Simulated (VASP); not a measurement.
# HfCo (Pm-3m) in VASP: notebook

Aim: see how the results for HfCo move with the level of theory and the settings. Levels: LDA, PBEsol, BLYP+D3(BJ). Tasks: single point.

All numbers are computed with VASP 6.6.1; they aren't measurements. Logs are shortened: lines on timing, memory, paths and dates and some standing lists are left out, and cuts for length are marked.

## Step 1: The structure

The structure is cubic, space group Pm-3m (No. 221). Conventional cell: a = 3.077 Å, b = 3.077 Å, c = 3.077 Å, α = 90.00°, β = 90.00°, γ = 90.00°. Around Hf (site symmetry m-3m) lie 8 Co at 2.67 Å. Co (site symmetry m-3m) has 8 Hf at 2.67 Å as nearest neighbours.

## Step 2: Single point, LDA, collinear spin, typed start

The input, INCAR:

```
SYSTEM = HfCo
PREC = Accurate
ENCUT = 520
EDIFF = 1E-6
ISMEAR = -1
SIGMA = 0.1
LREAL = .FALSE.
LASPH = .TRUE.
NELM = 150
ALGO = Normal
ISIF = 2
LWAVE = .FALSE.
LCHARG = .FALSE.
ISPIN = 2
MAGMOM = 0 2.5
LORBIT = 11
LMAXMIX = 4
GGA = CA
NBANDS = 20
```

The input, KPOINTS:

```
Automatic mesh
0
G
  9 9 9
  0 0 0
```

The input, POSCAR:

```
HfCo
1.0
    3.0773882124      0.0000000000      0.0000000000
    0.0000000000      3.0773882124      0.0000000000
    0.0000000000      0.0000000000      3.0773882124
Hf Co
1 1
Direct
    0.5000000000      0.5000000000      0.5000000000
    0.0000000000      0.0000000000      0.0000000000
```

Potentials or basis: VASP PAW LDA potentials, release 64 (Hf_pv, Co).

Command:

```sh
> cat potpaw_LDA.64/Hf_pv/POTCAR potpaw_LDA.64/Co/POTCAR > POTCAR
> mpirun -np 1 vasp_std > vasp.out
```

OUTCAR:

```text
SYSTEM = HfCo
   PREC = Accurate
   ENCUT = 520
   EDIFF = 1E-6
   ISMEAR = -1
   LREAL = .FALSE.
   LASPH = .TRUE.
   NELM = 150
   ISIF = 2
   ISPIN = 2
   LORBIT = 11
   GGA = CA

 ion  position               nearest neighbor table
   1  0.500  0.500  0.500-   2 2.67   2 2.67   2 2.67   2 2.67   2 2.67   2 2.67   2 2.67   2 2.67

   2  0.000  0.000  0.000-   1 2.67   1 2.67   1 2.67   1 2.67   1 2.67   1 2.67   1 2.67   1 2.67

  LATTYP: Found a simple cubic cell.
 ALAT       =     3.0773882124

  Lattice vectors:

 A1 = (   3.0773882124,   0.0000000000,   0.0000000000)
 A2 = (   0.0000000000,   3.0773882124,   0.0000000000)
 A3 = (   0.0000000000,   0.0000000000,   3.0773882124)

Analysis of symmetry for initial positions (statically):
=====================================================================
 Subroutine PRICEL returns:
 Original cell was already a primitive cell.

 Routine SETGRP: Setting up the symmetry group for a
 simple cubic supercell.

 Subroutine GETGRP returns: Found 48 space group operations
 (whereof 48 operations were pure point group operations)
 out of a pool of 48 trial point group operations.

The static configuration has the point symmetry O_h .

Analysis of symmetry for dynamics (positions and initial velocities):
=====================================================================
 Subroutine PRICEL returns:
 Original cell was already a primitive cell.

 Routine SETGRP: Setting up the symmetry group for a
 simple cubic supercell.

 Subroutine GETGRP returns: Found 48 space group operations
 (whereof 48 operations were pure point group operations)
 out of a pool of 48 trial point group operations.

The dynamic configuration has the point symmetry O_h .

Analysis of structural, dynamic, and magnetic symmetry:
=====================================================================
 Subroutine PRICEL returns:
 Original cell was already a primitive cell.

 Routine SETGRP: Setting up the symmetry group for a
 simple cubic supercell.

 Subroutine GETGRP returns: Found 48 space group operations
 (whereof 48 operations were pure point group operations)
 out of a pool of 48 trial point group operations.

The overall configuration has the point symmetry O_h .

 Subroutine INISYM returns: Found 48 space group operations
 (whereof 48 operations are pure point group operations),
 and found     1 'primitive' translations

----------------------------------------------------------------------------------------

                                     Primitive cell

[... 109 lines left out ...]
     AMIX     =   0.40;   BMIX     =  1.00
     AMIX_MAG =   1.60;   BMIX_MAG =  1.00
  volume/ion in A,a.u.               =      14.57        98.34
  Fermi-wavevector in a.u.,A,eV,Ry     =   1.419527  2.682518 27.416525  2.015058
  Thomas-Fermi vector in A             =   2.540538
   LORBIT       =     11    0 simple, 1 ext, 2 COOP (PROOUT), +10 PAW based schemes
   GGA     = CA    functional components
   LHFCALC =     F    Hartree Fock is set to
   AEXX    =    0.0000 exact exchange contribution
   IVDW    =     0    specifies the selected vdW correction
   LEPSILON=     F    determine dielectric tensor
   LRPA    =     F    only Hartree local field effects (RPA)
 spin polarized calculation
  energy-cutoff  :      520.00
  volume of cell :       29.14
 maximum number of plane-waves:       800
 NGX is ok and might be reduce to    24
   NGX = 11   NGY = 11   NGZ = 11

 number of electron      19.0000018 magnetization       0.1916289

 number of electron      19.0000013 magnetization      -0.0010378

 Free energy of the ion-electron system (eV)
  ---------------------------------------------------
  ext. energy  EPLUGINS =         0.00000000
  ---------------------------------------------------
  free energy    TOTEN  =       -19.75744682 eV

  energy without entropy =      -19.68633739  energy(sigma->0) =      -19.72189210

 E-fermi :   7.7357     XC(G=0): -12.9143

 val. band max:        7.6925043626   @ k =   0.4444   0.1111   0.0000
 cond. band min:       7.7596478058   @ k =   0.4444   0.3333   0.0000
 fundamental gap:      0.0671434432
 Fermi energy:         7.7356588676

 spin component 1

 k-point     1 :       0.0000    0.0000    0.0000
  band No.  band energies     occupation
      1     -22.2857      1.00000
      2     -22.2857      1.00000
      3     -22.2857      1.00000
      4      -0.6414      1.00000
      5       3.6369      1.00000
      6       3.6369      1.00000
[... 541 lines left out ...]
     19      21.6402      0.00000
     20      23.4768      0.00000

 [... further k-points ...]

 spin component 2

 k-point     1 :       0.0000    0.0000    0.0000
  band No.  band energies     occupation
      1     -22.2856      1.00000
      2     -22.2856      1.00000
      3     -22.2856      1.00000
      4      -0.6415      1.00000
      5       3.6364      1.00000
      6       3.6364      1.00000
[... 541 lines left out ...]
     19      21.6401      0.00000
     20      23.4767      0.00000

 [... further k-points ...]
[... 5 lines left out ...]
  --------------------------------------------------------------------------------------
  -------------------------------------------------------------------------------------
  Total       -0.1021735     -0.1021735     -0.1021735      0.0000000      0.0000000     -0.0000000
  in kB       -5.6169669     -5.6169669     -5.6169669      0.0000000      0.0000000     -0.0000000
  external PRESSURE =      -5.6169669 kB  Pullay stress =       0.0000000 kB

 VOLUME and BASIS-vectors are now :
 -----------------------------------------------------------------------------
  energy-cutoff  :      520.00
  volume of cell :       29.14
      direct lattice vectors                 reciprocal lattice vectors
     3.077388212  0.000000000  0.000000000     0.324950877  0.000000000  0.000000000
     0.000000000  3.077388212  0.000000000     0.000000000  0.324950877  0.000000000
     0.000000000  0.000000000  3.077388212     0.000000000  0.000000000  0.324950877

 POSITION                                       TOTAL-FORCE (eV/Angst)
 -----------------------------------------------------------------------------------
      1.53869      1.53869      1.53869         0.000000      0.000000      0.000000
      0.00000      0.00000      0.00000         0.000000      0.000000      0.000000
 -----------------------------------------------------------------------------------
    total drift:                                0.000000      0.000000     -0.000000

  FREE ENERGIE OF THE ION-ELECTRON SYSTEM (eV)
  ---------------------------------------------------
  free  energy   TOTEN  =       -19.7574468153 eV

  energy  without entropy=      -19.6863373907  energy(sigma->0) =      -19.72189210

 total charge

# of ion       s       p       d       tot
------------------------------------------
    1        0.419   6.553   1.684   8.656
    2        0.545   0.442   7.446   8.434
--------------------------------------------------
tot          0.964   6.995   9.130  17.089

 magnetization (x)

# of ion       s       p       d       tot
------------------------------------------
    1        0.000   0.000   0.000   0.000
    2       -0.000  -0.000  -0.001  -0.001
--------------------------------------------------
tot         -0.000   0.000  -0.001  -0.001
```

stdout:

```text
POSCAR found type information on POSCAR HfCo
 POSCAR found :  2 types and       2 ions
 scaLAPACK will be used
 LDA part: xc-table for (Slater(with rela. corr.)+CA(PZ))
 , standard interpolation
 POSCAR, INCAR and KPOINTS ok, starting setup
 FFT: planning ... GRIDC
 FFT: planning ... GRID_SOFT
 FFT: planning ... GRID
 WAVECAR not read
 entering main loop
```

Run time: 18 s. Hardware: 1 thread of Intel Xeon 6975P-C (Granite Rapids), shared host; peak memory 0.15 GiB.

Results:

- Free energy: -19.7574 eV
- Pressure: -0.6 GPa
- Band gap on the k mesh: none (metal or under the smearing width)
- Net moment: 0.00 μB per cell
- Valence electrons inside the program's atomic spheres: Hf 8.66; Co 8.43

Caveat: the starting moments collapsed, and a magnetic state may lie lower.

## Step 3: Single point, PBEsol, collinear spin, typed start

This run uses another cell than the first one, of 15.08 Å³/atom, 1.035 times its volume.

The input, INCAR:

```
SYSTEM = HfCo
  ALGO = Normal
  EDIFF = 1E-6
  ENCUT = 520
  GGA = PS
  ISIF = 2
  ISMEAR = -1
  ISPIN = 2
  LASPH = .True.
  LCHARG = .False.
  LMAXMIX = 4
  LORBIT = 11
  LREAL = .False.
  LWAVE = .False.
  MAGMOM = 0 2.5
  NBANDS = 20
  NELM = 150
  PREC = Accurate
  SIGMA = 0.1
```

The input, KPOINTS:

```
k-points
0
Gamma
  9 9 9
  0 0 0
```

The input, POSCAR:

```
HfCo
1.0
    3.1124772454      0.0000000000      0.0000000000
    0.0000000000      3.1124772454      0.0000000000
    0.0000000000      0.0000000000      3.1124772454
Hf Co
1 1
Direct
    0.5000000000      0.5000000000      0.5000000000
    0.0000000000      0.0000000000      0.0000000000
```

Potentials or basis: VASP PAW PBE potentials, release 64 (Hf_pv, Co).

Command:

```sh
> cat potpaw_PBE.64/Hf_pv/POTCAR potpaw_PBE.64/Co/POTCAR > POTCAR
> mpirun -np 1 vasp_std > vasp.out
```

OUTCAR:

```text
SYSTEM = HfCo
   EDIFF = 1E-6
   ENCUT = 520
   GGA = PS
   ISIF = 2
   ISMEAR = -1
   ISPIN = 2
   LASPH = .True.
   LORBIT = 11
   LREAL = .False.
   NELM = 150
   PREC = Accurate

 ion  position               nearest neighbor table
   1  0.500  0.500  0.500-   2 2.70   2 2.70   2 2.70   2 2.70   2 2.70   2 2.70   2 2.70   2 2.70

   2  0.000  0.000  0.000-   1 2.70   1 2.70   1 2.70   1 2.70   1 2.70   1 2.70   1 2.70   1 2.70

  LATTYP: Found a simple cubic cell.
 ALAT       =     3.1124772454

  Lattice vectors:

 A1 = (   3.1124772454,   0.0000000000,   0.0000000000)
 A2 = (   0.0000000000,   3.1124772454,   0.0000000000)
 A3 = (   0.0000000000,   0.0000000000,   3.1124772454)

Analysis of symmetry for initial positions (statically):
=====================================================================
 Subroutine PRICEL returns:
 Original cell was already a primitive cell.

 Routine SETGRP: Setting up the symmetry group for a
 simple cubic supercell.

 Subroutine GETGRP returns: Found 48 space group operations
 (whereof 48 operations were pure point group operations)
 out of a pool of 48 trial point group operations.

The static configuration has the point symmetry O_h .

[... 745 lines left out ...]
      2     -22.8090      1.00000
      3     -22.8090      1.00000
      4      -0.9264      1.00000
      5       3.3809      1.00000
      6       3.3809      1.00000
[... 541 lines left out ...]
     19      20.9167      0.00000
     20      22.7289      0.00000

 [... further k-points ...]
[... 5 lines left out ...]
  --------------------------------------------------------------------------------------
  -------------------------------------------------------------------------------------
  Total       -0.2172522     -0.2172522     -0.2172522     -0.0000000      0.0000000      0.0000000
  in kB      -11.5439962    -11.5439962    -11.5439962     -0.0000000      0.0000000      0.0000000
  external PRESSURE =     -11.5439962 kB  Pullay stress =       0.0000000 kB

 VOLUME and BASIS-vectors are now :
 -----------------------------------------------------------------------------
  energy-cutoff  :      520.00
  volume of cell :       30.15
      direct lattice vectors                 reciprocal lattice vectors
     3.112477245  0.000000000  0.000000000     0.321287489  0.000000000  0.000000000
     0.000000000  3.112477245  0.000000000     0.000000000  0.321287489  0.000000000
     0.000000000  0.000000000  3.112477245     0.000000000  0.000000000  0.321287489

 POSITION                                       TOTAL-FORCE (eV/Angst)
 -----------------------------------------------------------------------------------
      1.55624      1.55624      1.55624         0.000000      0.000000      0.000000
      0.00000      0.00000      0.00000         0.000000      0.000000      0.000000
 -----------------------------------------------------------------------------------
    total drift:                                0.000000      0.000000     -0.000000

  FREE ENERGIE OF THE ION-ELECTRON SYSTEM (eV)
  ---------------------------------------------------
  free  energy   TOTEN  =       -19.0884229713 eV

  energy  without entropy=      -19.0229986530  energy(sigma->0) =      -19.05571081

 total charge

# of ion       s       p       d       tot
------------------------------------------
    1        0.408   6.535   1.614   8.557
    2        0.527   0.432   7.394   8.353
--------------------------------------------------
tot          0.935   6.967   9.008  16.910

 magnetization (x)

# of ion       s       p       d       tot
------------------------------------------
    1        0.001   0.013   0.029   0.043
    2       -0.015   0.002  -0.350  -0.363
--------------------------------------------------
tot         -0.013   0.014  -0.321  -0.319
```

OSZICAR:

```text
N       E                     dE             d eps       ncg     rms          rms(c)
DAV:   1     0.846040213868E+02    0.84604E+02   -0.87620E+03  2872   0.101E+03
DAV:   2    -0.160935918442E+02   -0.10070E+03   -0.92959E+02  2928   0.249E+02
DAV:   3    -0.206631467817E+02   -0.45696E+01   -0.44362E+01  3284   0.507E+01
DAV:   4    -0.207348806415E+02   -0.71734E-01   -0.71565E-01  3400   0.594E+00
DAV:   5    -0.207370352697E+02   -0.21546E-02   -0.21540E-02  3304   0.106E+00    0.747E+01
DAV:   6    -0.288599525710E+02   -0.81229E+01   -0.35343E+01  3088   0.862E+01    0.276E+01
DAV:   7    -0.226031544389E+02    0.62568E+01   -0.28841E+01  3268   0.784E+01    0.527E+01
DAV:   8    -0.198419985847E+02    0.27612E+01   -0.16662E+01  3148   0.448E+01    0.109E+01
DAV:   9    -0.192733096219E+02    0.56869E+00   -0.58386E-01  4004   0.993E+00    0.661E+00
DAV:  10    -0.192045315105E+02    0.68778E-01   -0.46806E-02  3832   0.145E+00    0.543E+00
DAV:  11    -0.190903515458E+02    0.11418E+00   -0.12401E-01  3956   0.299E+00    0.194E+00
DAV:  12    -0.190888038573E+02    0.15477E-02   -0.78652E-03  3368   0.628E-01    0.585E-01
DAV:  13    -0.190896409392E+02   -0.83708E-03   -0.51747E-03  3920   0.740E-01    0.591E-01
DAV:  14    -0.190885102943E+02    0.11306E-02   -0.11907E-03  3920   0.334E-01    0.223E-01
DAV:  15    -0.190884299720E+02    0.80322E-04   -0.32792E-04  4240   0.184E-01    0.347E-02
DAV:  16    -0.190884241242E+02    0.58478E-05   -0.41487E-05  4180   0.588E-02    0.250E-02
DAV:  17    -0.190884230240E+02    0.11002E-05   -0.40660E-06  2748   0.211E-02    0.102E-02
DAV:  18    -0.190884229713E+02    0.52712E-07   -0.80985E-07  1560   0.850E-03
   1 F= -.19088423E+02 E0= -.19055711E+02  d E =-.654243E-01  mag=    -0.3068
```

stdout:

```text
POSCAR found type information on POSCAR HfCo
 POSCAR found :  2 types and       2 ions
 scaLAPACK will be used
 -----------------------------------------------------------------------------
|                                                                             |
|                                                                             |
|     You enforced a specific xc type in the INCAR file but a different       |
|     I HOPE YOU KNOW WHAT YOU ARE DOING!                                     |
|                                                                             |
 -----------------------------------------------------------------------------

 LDA part: xc-table for (Slater+PW92), standard interpolation
 POSCAR, INCAR and KPOINTS ok, starting setup
 FFT: planning ... GRIDC
 FFT: planning ... GRID_SOFT
 FFT: planning ... GRID
 WAVECAR not read
 entering main loop
```

Run time: 17 s. Hardware: 1 thread of Intel Xeon 6975P-C (Granite Rapids), shared host; peak memory 0.17 GiB.

What came out:

* Free energy: -19.0884 eV
* Pressure: -1.2 GPa
* Band gap on the k mesh: none (metal or under the smearing width)
* Net moment: -0.31 μB per cell
* Site moments: Hf +0.04; Co -0.36 μB
* Valence electrons inside the program's atomic spheres: Hf 8.56; Co 8.35

Levels at points of the mesh, in eV from the Fermi level:
Spin up:
```tsv
k point	band 6	band 7	band 8	band 9	band 10	band 11	band 12	band 13
(0.00, 0.00, 0.00)	-3.85	-1.31	-1.31	-1.31	1.28	1.28	5.57	5.57
```
Spin down:
| k point | band 5 | band 6 | band 7 | band 8 | band 9 | band 10 | band 11 | band 12 | band 13 | band 14 |
| --- | --- | --- | --- | --- | --- | --- | --- | --- | --- | --- |
| (0.00, 0.00, 0.00) | -4.04 | -4.04 | -1.54 | -1.54 | -1.54 | 1.03 | 1.03 | 5.55 | 5.55 | 5.55 |

Caveat: the PAW data sets were made with another functional, which shifts forces and pressure a little.

## Step 4: Single point, BLYP+D3(BJ), collinear spin, typed start

This run uses another cell than the first one, of 15.11 Å³/atom, 1.037 times its volume.

The input, INCAR:

```
PREC     = Accurate       # precision mode
ENCUT    = 520            # plane-wave cutoff, eV
EDIFF    = 1E-6           # SCF threshold, eV
ISMEAR   = -1             # smearing method
SIGMA    = 0.1            # smearing width, eV
LREAL    = False          # projectors in reciprocal space
LASPH    = True           # aspherical terms in the spheres
NELM     = 150            # most SCF steps
ALGO     = Normal         # electronic algorithm
ISIF     = 2              # what is computed and relaxed
LWAVE    = False          # write WAVECAR
LCHARG   = True           # write CHGCAR
ISPIN    = 2              # spin polarisation
MAGMOM   = 0 2.5          # initial moments
LORBIT   = 11             # projections on sites
LMAXMIX  = 4              # l up to which the mixer works
GGA      = B5             # functional
ALDAX    = 1.0          
AGGAX    = 1.0          
AGGAC    = 1.0          
ALDAC    = 0.0          
IVDW     = 12             # dispersion correction
VDW_S6   = 1.0          
VDW_S8   = 2.6996       
VDW_A1   = 0.4298       
VDW_A2   = 4.2359       
LELF     = True           # ELF
LVHAR    = True         
NBANDS   = 20             # bands
```

The input, KPOINTS:

```
regular mesh
0
Gamma
  9 9 9
```

The input, POSCAR:

```
HfCo
1.0
    3.1147462807      0.0000000000      0.0000000000
    0.0000000000      3.1147462807      0.0000000000
    0.0000000000      0.0000000000      3.1147462807
Hf Co
1 1
Direct
    0.5000000000      0.5000000000      0.5000000000
    0.0000000000      0.0000000000      0.0000000000
```

Command:

```sh
> cat potpaw_PBE.64/Hf_pv/POTCAR potpaw_PBE.64/Co/POTCAR > POTCAR
> mpirun -np 1 vasp_std > vasp.out
```

It took 27 s on 1 thread of Intel Xeon 6975P-C (Granite Rapids), shared host; peak memory 0.17 GiB.

The run converged. Its results:

```yaml
Free_energy: -17.7344 eV
Pressure: -0.8 GPa
Band_gap_on_the_k_mesh: none (metal or under the smearing width)
Net_moment: -0.34 μB per cell
Site_moments: Hf +0.04; Co -0.39 μB
Valence_electrons_inside_the_program's_atomic_spheres: Hf 8.57; Co 8.40
Dispersion_energy_per_atom: -1.128 eV
```

Levels at points of the mesh, in eV from the Fermi level:
Spin up:
```csv
k point,band 6,band 7,band 8,band 9,band 10,band 11,band 12,band 13
"(0.00, 0.00, 0.00)",-3.81,-1.40,-1.40,-1.40,1.26,1.26,5.35,5.35
```
Spin down:
```
           k point  band 7  band 8  band 9  band 10  band 11  band 12
(0.00, 0.00, 0.00)   -1.62   -1.62   -1.62     0.97     0.97     5.33
```

Caveat: the PAW data sets were made with another functional, which shifts forces and pressure a little; pairwise dispersion overbinds metals, which lowers pressure and volume.
